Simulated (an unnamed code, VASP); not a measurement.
# Cross-check of Al2O3 between VASP and the unnamed code, part 2 of 2

Aim: how closely do two programs agree when they are given the same cell, functional and k mesh? The cell is taken from a series of runs on this material, whose earlier steps may have relaxed, scaled, displaced or heated it; both programs get it as it stands.

VASP 6.6.1 and the unnamed code.

So far: Set-up; the unnamed code: relaxation of cell and atoms, PBEsol.

**3. VASP: relaxation of cell and atoms, PBEsol**

Level of this step: PBEsol; plane waves and PAW (Al, O) (VASP).

The same cell, functional and mesh now go to VASP, with its own data sets.

Lines of VASP's logs that name or quote its potential files are left out.

INCAR reads:

```
SYSTEM = Al2O3
PREC = Accurate
ENCUT = 600
EDIFF = 1E-07
NELM = 120
ISMEAR = 0
SIGMA = 0.01
LREAL = .FALSE.
ALGO = Normal
GGA = PS
NBANDS = 18
LORBIT = 11
LWAVE = .FALSE.
LCHARG = .FALSE.
ISIF = 3
IBRION = 2
NSW = 80
EDIFFG = -0.005
LASPH = .TRUE.
GGA_COMPAT = .FALSE.
NELMIN = 4
EFERMI = MIDGAP
KPAR = 2
```

POSCAR reads:

```
Al2O3
1.0
    1.5078620000      0.8705650000      5.7734330000
   -1.5078620000      0.8705650000      5.7734330000
    0.0000000000     -1.7411290000      5.7734330000
Al O
2 3
Direct
    0.8070658205      0.8070658205      0.8070662840
    0.3067220135      0.3067220135      0.3067221896
    0.9717872525      0.9717872525      0.9717878106
    0.4178876828      0.4178876828      0.4178879228
    0.1935354210      0.1935354210      0.1935355321
```

KPOINTS reads:

```
Automatic mesh
0
Gamma
9 9 9
0 0 0
```

The projector-augmented-wave data sets are Al and O (PBE family, release 64).

The run is started by

```sh
mpirun -np 2 vasp_std
```

Numbers of over 12 decimals in the logs are rounded to 6 here.

The log of the run:

```text
[banner, memory and clock lines left out]
running    2 mpi-ranks, on    1 nodes
 distrk:  each k-point on    1 cores,    2 groups
 distr:  one band on    1 cores,    1 groups

 POSCAR found type information on POSCAR AlO
 POSCAR found :  2 types and       5 ions
|                                                                             |
|               ----> ADVICE to this user running VASP <----                  |
|                                                                             |
|     You enforced a specific xc type in the INCAR file but a different       |
|     [... a line on the potential file left out ...]
|     I HOPE YOU KNOW WHAT YOU ARE DOING!                                     |
|                                                                             |

 LDA part: xc-table for (Slater+PW92), standard interpolation
 POSCAR, INCAR and KPOINTS ok, starting setup
 FFT: planning ... GRIDC
 FFT: planning ... GRID_SOFT
 FFT: planning ... GRID
 WAVECAR not read
 entering main loop
       N       E                     dE             d eps       ncg     rms          rms(c)
DAV:   1     0.986139850149E+02    0.98614E+02   -0.13708E+04  3060   0.139E+03
DAV:   2    -0.378656611709E+02   -0.13648E+03   -0.13310E+03  3644   0.270E+02
DAV:   3    -0.429748907097E+02   -0.51092E+01   -0.50960E+01  4064   0.550E+01
DAV:   4    -0.430018853754E+02   -0.26995E-01   -0.26989E-01  4116   0.432E+00
DAV:   5    -0.430021320884E+02   -0.24671E-03   -0.24671E-03  4196   0.396E-01    0.122E+01
DAV:   6    -0.388722692191E+02    0.41299E+01   -0.14657E+01  3384   0.274E+01    0.463E+00
DAV:   7    -0.388251605879E+02    0.47109E-01   -0.32691E-01  3706   0.407E+00    0.238E+00
DAV:   8    -0.387981130095E+02    0.27048E-01   -0.33055E-02  4158   0.203E+00    0.693E-01
DAV:   9    -0.387972027388E+02    0.91027E-03   -0.79721E-03  4318   0.817E-01    0.216E-01
DAV:  10    -0.387975217269E+02   -0.31899E-03   -0.90664E-04  3602   0.246E-01    0.630E-02
DAV:  11    -0.387974620060E+02    0.59721E-04   -0.16102E-04  3990   0.121E-01    0.371E-02
DAV:  12    -0.387974637956E+02   -0.17897E-05   -0.52475E-05  4058   0.622E-02    0.678E-03
DAV:  13    -0.387974634842E+02    0.31146E-06   -0.31087E-06  3982   0.167E-02    0.402E-03
DAV:  14    -0.387974634600E+02    0.24180E-07   -0.35071E-07  4202   0.504E-03
   1 F= -.38797463E+02 E0= -.38797463E+02  d E =-.387975E+02
 curvature:   0.00 expect dE= 0.000E+00 dE for cont linesearch  0.000E+00
 trial: gam= 0.00000 g(F)=  0.128E-05 g(S)=  0.289E-04 ort = 0.000E+00 (trialstep = 0.100E+01)
 search vector abs. value=  0.301E-04
 bond charge predicted
       N       E                     dE             d eps       ncg     rms          rms(c)
DAV:   1    -0.387975181380E+02   -0.54654E-04   -0.22282E-03  3216   0.400E-01    0.435E-02
DAV:   2    -0.387974867818E+02    0.31356E-04   -0.70541E-05  4376   0.679E-02    0.183E-02
DAV:   3    -0.387974805852E+02    0.61966E-05   -0.10577E-05  3680   0.268E-02    0.687E-03
DAV:   4    -0.387974794970E+02    0.10882E-05   -0.20845E-06  4478   0.133E-02    0.189E-03
DAV:   5    -0.387974794621E+02    0.34843E-07   -0.21140E-07  2492   0.417E-03
   2 F= -.38797479E+02 E0= -.38797479E+02  d E =-.160021E-04
 trial-energy change:   -0.000016  1 .order   -0.000016   -0.000030   -0.000002
 step:   1.0853(harm=  1.0853)  dis= 0.00011  next Energy=   -38.797480 (dE=-0.164E-04)
 reached required accuracy - stopping structural energy minimisation
```

OUTCAR, selected parts (step 3):

```text
ion  position               nearest neighbor table
   1  0.807  0.807  0.807-   5 1.97   5 1.97   5 1.97   4 1.99   4 1.99   4 1.99
   2  0.307  0.307  0.307-   3 1.74   3 1.74   3 1.74   4 1.93   5 1.96
   3  0.972  0.972  0.972-   2 1.74   2 1.74   2 1.74
   4  0.418  0.418  0.418-   2 1.93   1 1.99   1 1.99   1 1.99
   5  0.194  0.194  0.194-   2 1.96   1 1.97   1 1.97   1 1.97

  LATTYP: Found a trigonal (rhomboedric) cell.
 ALAT       =     6.0302620039
 COS(alpha) =     0.8749507958

 Subroutine GETGRP returns: Found  6 space group operations
 (whereof  6 operations were pure point group operations)

The static configuration has the point symmetry C_3v.

 Found     85 irreducible k-points:

   k-points           NKPTS =     85   k-points in BZ     NKDIM =     85   number of bands    NBANDS=     18

   dimension x,y,z NGX =    48 NGY =   48 NGZ =   48
   dimension x,y,z NGXF=    96 NGYF=   96 NGZF=   96

   ENCUT  =  600.0 eV  44.10 Ry    6.64 a.u.  12.04 12.04 12.04*2*pi/ulx,y,z

   NELECT =      24.0000    total number of electrons

 k-points in reciprocal lattice and weights: Automatic mesh
   0.00000000  0.00000000  0.00000000       0.001
   0.11111111  0.00000000 -0.00000000       0.008
   0.22222222  0.00000000  0.00000000       0.008
   0.33333333 -0.00000000 -0.00000000       0.008
   0.44444444  0.00000000  0.00000000       0.008
   0.11111111  0.11111111 -0.00000000       0.008
   0.22222222  0.11111111 -0.00000000       0.016
   0.33333333  0.11111111 -0.00000000       0.016
   0.44444444  0.11111111  0.00000000       0.016
[...]
0.44444444  0.44444444  0.44444444       0.003
  -0.44444444  0.44444444  0.44444444       0.008

 average (electrostatic) potential at core
       1 -71.9534       2 -71.7308       3 -68.2014       4 -67.3806       5 -67.3799

 E-fermi :   8.1611

 k-point     1 :       0.0000    0.0000    0.0000
  band No.  band energies     occupation
    ...
      8       4.1909      2.00000
      9       4.1909      2.00000
     10       5.0831      2.00000
     11       5.0831      2.00000
     12       6.1205      2.00000
     13      10.2017      0.00000
     14      13.6062      0.00000
     15      13.7785      0.00000
     16      18.4029      0.00000
     17      18.4029      0.00000
    ...

 k-point     2 :       0.1111    0.0000   -0.0000
  band No.  band energies     occupation
    ...
      8       3.9623      2.00000
      9       4.0414      2.00000
     10       4.6433      2.00000
     11       5.0957      2.00000
     12       5.9538      2.00000
     13      10.8917      0.00000
     14      13.9191      0.00000
     15      14.1354      0.00000
     16      17.9518      0.00000
     17      18.6399      0.00000
    ...

 k-point     3 :       0.2222    0.0000    0.0000
  band No.  band energies     occupation
    ...
      8       3.2665      2.00000
      9       3.7157      2.00000
     10       4.3324      2.00000
     11       5.0832      2.00000
     12       5.5682      2.00000
     13      12.1316      0.00000
     14      14.1529      0.00000
     15      15.0625      0.00000
     16      17.2704      0.00000
     17      18.0720      0.00000
    ...

  Total        0.0081927      0.0081927     -0.0005529      0.0000000     -0.0000000     -0.0000000
  in kB        0.2887713      0.2887713     -0.0194894      0.0000000     -0.0000000     -0.0000000
  external PRESSURE =       0.1860177 kB  Pullay stress =       0.0000000 kB

  energy-cutoff  :      600.00
  volume of cell :       45.46
      direct lattice vectors                 reciprocal lattice vectors
     1.507968745  0.870626629  5.770441311     0.331571859  0.191433072  0.057765646
    -1.507968745  0.870626629  5.770441311    -0.331571859  0.191433072  0.057765646
     0.000000000 -1.741252259  5.770441312     0.000000000 -0.382866145  0.057765679

 POSITION                                       TOTAL-FORCE (eV/Angst)
 -----------------------------------------------------------------------------------
      0.00000     -0.00000     13.97145         0.000000      0.000000      0.000845
      0.00000     -0.00000      5.30955         0.000000     -0.000000     -0.002861
      0.00000     -0.00000     16.82293        -0.000000     -0.000000     -0.000138
      0.00000     -0.00000      7.23429         0.000000      0.000000      0.002683
      0.00000     -0.00000      3.35039         0.000000     -0.000000     -0.000529
 -----------------------------------------------------------------------------------
    total drift:                               -0.000000      0.001811     -0.000077

  FREE ENERGIE OF THE ION-ELECTRON SYSTEM (eV)
  ---------------------------------------------------
  free  energy   TOTEN  =       -38.7974794621 eV

  energy  without entropy=      -38.7974794621  energy(sigma->0) =      -38.79747946

 reached required accuracy - stopping structural energy minimisation

 total charge
# of ion       s       p       d       tot
------------------------------------------
    1        0.298   0.350   0.000   0.648
    2        0.342   0.460   0.000   0.802
    3        1.547   3.706   0.000   5.253
    4        1.540   3.562   0.000   5.102
    5        1.540   3.573   0.000   5.113
--------------------------------------------------
tot          5.267  11.651   0.000  16.918

[... 3 further parts left out ...]
```

**4. Side by side**

Known differences besides the potentials themselves: fixed occupations in the unnamed code, narrow Gaussian smearing in VASP; the unnamed code makes its cores anew for this functional, VASP keeps those of its PBE data sets; the unnamed code adds a Pulay correction to the stress that steers its cell, VASP none. Total energies have different zeros and are not compared.

Compared:

```
                                         quantity  unnamed  VASP  difference
                                      volume (Å³)   45.47  45.46     +0.03 %
edge a after relaxation, in the typed setting (Å)   6.030  6.027     +0.04 %
```

**5. Results**

```yaml
difference_in_edge_a_after_relaxation_in_the_typed_setting_relaxation_of_cell_and_atoms_pbesol: 0.043 %
```

**Reading.** The difference in edge a after relaxation, in the typed setting is 0.043 % (relaxation of cell and atoms, PBEsol), within the 1.2 % picked in this series as the mark of a large difference, as far as the stopping tolerances let one tell. 1 further pair of this series is not shown here. How closely two codes agree says nothing of how well the functional describes the real material.

[Lines on the potential files, build, host, timing and source positions are cut from VASP's logs without a mark.]

[Logs are printed without paths, hosts, clocks, repeated set-up lines and the standing remarks that a program may print on its own settings, such as how far it seeks lower states.]

[Hosts, paths, dates, database ids (printed as entryN), source tags and the programs' standing remarks are cut or masked in the printed files.]

[VASP runs that did not converge can be left out without a line of their own.]
